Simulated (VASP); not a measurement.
H$_{4}$BrN in VASP 6.6.1, single-point calculation

INCAR

```
LWAVE = .FALSE.
IBRION = -1
NBANDS = 17
GGA = AM
ISIF = 2
ENCUT = 520
PREC = Accurate
LCHARG = .FALSE.
LASPH = .TRUE.
ISMEAR = -1
NSW = 0
SIGMA = 0.02
EDIFF = 1E-7
LREAL = .FALSE.
NELM = 56
```

KPOINTS

```
KPOINTS created by Atomic Simulation Environment
0
Gamma
6 6 6
0 0 0
```

POSCAR

```
H  Br N
 1.0000000000000000
     4.2245015281000002    0.0000000000000000    0.0000000000000000
     0.0000000000000000    4.2245015281000002    0.0000000000000000
     0.0000000000000000    0.0000000000000000    3.9857548146999999
 H   Br  N
   4   1   1
Cartesian
  0.5987073461527486  0.5987073461527486  0.5903460119578320
  0.5987073461527486  3.6257941819472523  3.3954088027421681
  3.6257941819472523  3.6257941819472523  0.5903460119578320
  3.6257941819472523  0.5987073461527486  3.3954088027421681
  2.1122507640500001  2.1122507640500001  1.9928774073500000
 -0.0000000000000000  0.0000000000000000  0.0000000000000000
```

The recommended PBE PAW datasets give the neutral cell 16 valence electrons.

Command

```
mpirun -np 1 vasp_std
```

OSZICAR

```
N       E                     dE             d eps       ncg     rms          rms(c)
DAV:   1     0.554754623937E+02    0.55475E+02   -0.63315E+03  1360   0.792E+02
DAV:   2    -0.228506260338E+02   -0.78326E+02   -0.72234E+02  1902   0.157E+02
DAV:   3    -0.282748719127E+02   -0.54242E+01   -0.53976E+01  1579   0.424E+01
DAV:   4    -0.283155981246E+02   -0.40726E-01   -0.40715E-01  1781   0.445E+00
DAV:   5    -0.283158376633E+02   -0.23954E-03   -0.23953E-03  1690   0.332E-01    0.824E+00
DAV:   6    -0.267484031124E+02    0.15674E+01   -0.24322E+00  1571   0.105E+01    0.402E+00
DAV:   7    -0.266733197401E+02    0.75083E-01   -0.34978E-01  1525   0.371E+00    0.250E+00
DAV:   8    -0.266717031795E+02    0.16166E-02   -0.46150E-02  1502   0.143E+00    0.289E-01
DAV:   9    -0.266715776732E+02    0.12551E-03   -0.32888E-03  1813   0.525E-01    0.123E-01
DAV:  10    -0.266729190613E+02   -0.13414E-02   -0.13996E-03  1401   0.267E-01    0.687E-02
DAV:  11    -0.266729976433E+02   -0.78582E-04   -0.66611E-05  1676   0.574E-02    0.371E-02
DAV:  12    -0.266730510533E+02   -0.53410E-04   -0.88540E-05  1400   0.599E-02    0.543E-03
DAV:  13    -0.266730533327E+02   -0.22794E-05   -0.31751E-06  1760   0.142E-02    0.259E-03
DAV:  14    -0.266730536140E+02   -0.28125E-06   -0.42230E-07  1465   0.444E-03    0.822E-04
DAV:  15    -0.266730536600E+02   -0.46015E-07   -0.54823E-08  1282   0.157E-03
   1 F= -.26673054E+02 E0= -.26673054E+02  d E =-.108077E-10
```

Standard output (part)

```
POSCAR found type information on POSCAR H BrN
 POSCAR found :  3 types and       6 ions
 LDA part: xc-table for (Slater+PW92), standard interpolation
 POSCAR, INCAR and KPOINTS ok, starting setup
 WAVECAR not read
 entering main loop
```

From OUTCAR

```
k-points           NKPTS =     40   k-points in BZ     NKDIM =     40   number of bands    NBANDS=     17

   NELECT =      16.0000    total number of electrons

   dimension x,y,z NGX =    32 NGY =   32 NGZ =   30
   dimension x,y,z NGXF=    64 NGYF=   64 NGZF=   60

  energy-cutoff  :      520.00
  volume of cell :       71.13
      direct lattice vectors                 reciprocal lattice vectors
     4.224501528  0.000000000  0.000000000     0.236714318  0.000000000  0.000000000
     0.000000000  4.224501528  0.000000000     0.000000000  0.236714318  0.000000000
     0.000000000  0.000000000  3.985754815     0.000000000  0.000000000  0.250893506

 k-points in reciprocal lattice and weights: KPOINTS created by Atomic Simulation Env
   0.00000000  0.00000000  0.00000000       0.005
   0.16666667  0.00000000  0.00000000       0.019
   0.33333333  0.00000000  0.00000000       0.019
   0.50000000  0.00000000  0.00000000       0.009
   0.16666667  0.16666667  0.00000000       0.019
   0.33333333  0.16666667  0.00000000       0.037
   0.50000000  0.16666667  0.00000000       0.019
   0.33333333  0.33333333  0.00000000       0.019
   ...

 E-fermi :  -0.2260

 k-point     1 :       0.0000    0.0000    0.0000
  band No.  band energies     occupation
      1     -19.2689      2.00000
      2     -13.3435      2.00000
      3      -8.6326      2.00000
      4      -8.6326      2.00000
      5      -8.4647      2.00000
      6      -1.0198      2.00000
      7      -1.0198      2.00000
      8      -0.7196      2.00000
      9       3.0095      0.00000
     10       5.9855      0.00000
     11       6.3757      0.00000
     12       8.2184      0.00000
     13       8.7089      0.00000
     14       8.7089      0.00000
     15      12.8722      0.00000
     16      12.8722      0.00000
     17      13.2928      0.00000

 k-point     2 :       0.1667    0.0000    0.0000
  band No.  band energies     occupation
      1     -19.2582      2.00000
      2     -13.3501      2.00000
      3      -8.6428      2.00000
      4      -8.6193      2.00000
      5      -8.4549      2.00000
      6      -1.4593      2.00000
      7      -1.0461      2.00000
      8      -0.7336      2.00000
      9       3.6000      0.00000
     10       6.3865      0.00000
     11       6.6527      0.00000
     12       8.1704      0.00000
     13       8.6137      0.00000
     14       8.7661      0.00000
     15      11.8338      0.00000
     16      12.1106      0.00000
     17      12.4253      0.00000

 k-point     3 :       0.3333    0.0000    0.0000
  band No.  band energies     occupation
      1     -19.2363      2.00000
      2     -13.3644      2.00000
      3      -8.6574      2.00000
      4      -8.5921      2.00000
      5      -8.4351      2.00000
      6      -2.1387      2.00000
      7      -1.0999      2.00000
      8      -0.7626      2.00000
      9       4.7882      0.00000
     10       7.0293      0.00000
     11       7.1974      0.00000
     12       8.1541      0.00000
     13       8.4661      0.00000
     14       9.1582      0.00000
     15       9.9234      0.00000
     16      11.0928      0.00000
     17      11.4503      0.00000

 ...

  Total       -0.1375230     -0.1375230      0.5198967      0.0000000      0.0000000     -0.0000000
  in kB       -3.0975940     -3.0975940     11.7102491      0.0000000      0.0000000     -0.0000000
  external PRESSURE =       1.8383537 kB  Pullay stress =       0.0000000 kB

 POSITION                                       TOTAL-FORCE (eV/Angst)
 -----------------------------------------------------------------------------------
      0.59871      0.59871      0.59035         0.289603      0.289603      0.281067
      0.59871      3.62579      3.39541         0.289603     -0.289603     -0.281067
      3.62579      3.62579      0.59035        -0.289603     -0.289603      0.281067
      3.62579      0.59871      3.39541        -0.289603      0.289603     -0.281067
      2.11225      2.11225      1.99288         0.000000     -0.000000      0.000000
      0.00000      0.00000      0.00000         0.000000     -0.000000      0.000000
 -----------------------------------------------------------------------------------
    total drift:                                0.000000      0.000000      0.000000

  FREE ENERGIE OF THE ION-ELECTRON SYSTEM (eV)
  ---------------------------------------------------
  free  energy   TOTEN  =       -26.6730536600 eV

  energy  without entropy=      -26.6730536600  energy(sigma->0) =      -26.67305366
```

It converged. Results: gap between bands v and c on the k mesh 3.65 eV; least direct gap on the k mesh 3.73 eV; pressure 0.2 GPa; largest force 0.50 eV/Å. Band v is the last that the valence electrons fill when counted band by band, and c is the next.

On sound settings PBE gives a gap of 3.61 eV on its mesh and a pressure of 0.1 GPa for the intended cell.

The run took about 36 s on one core of a shared host (Intel Xeon Platinum 8488C) and held 0.2 GiB at most.
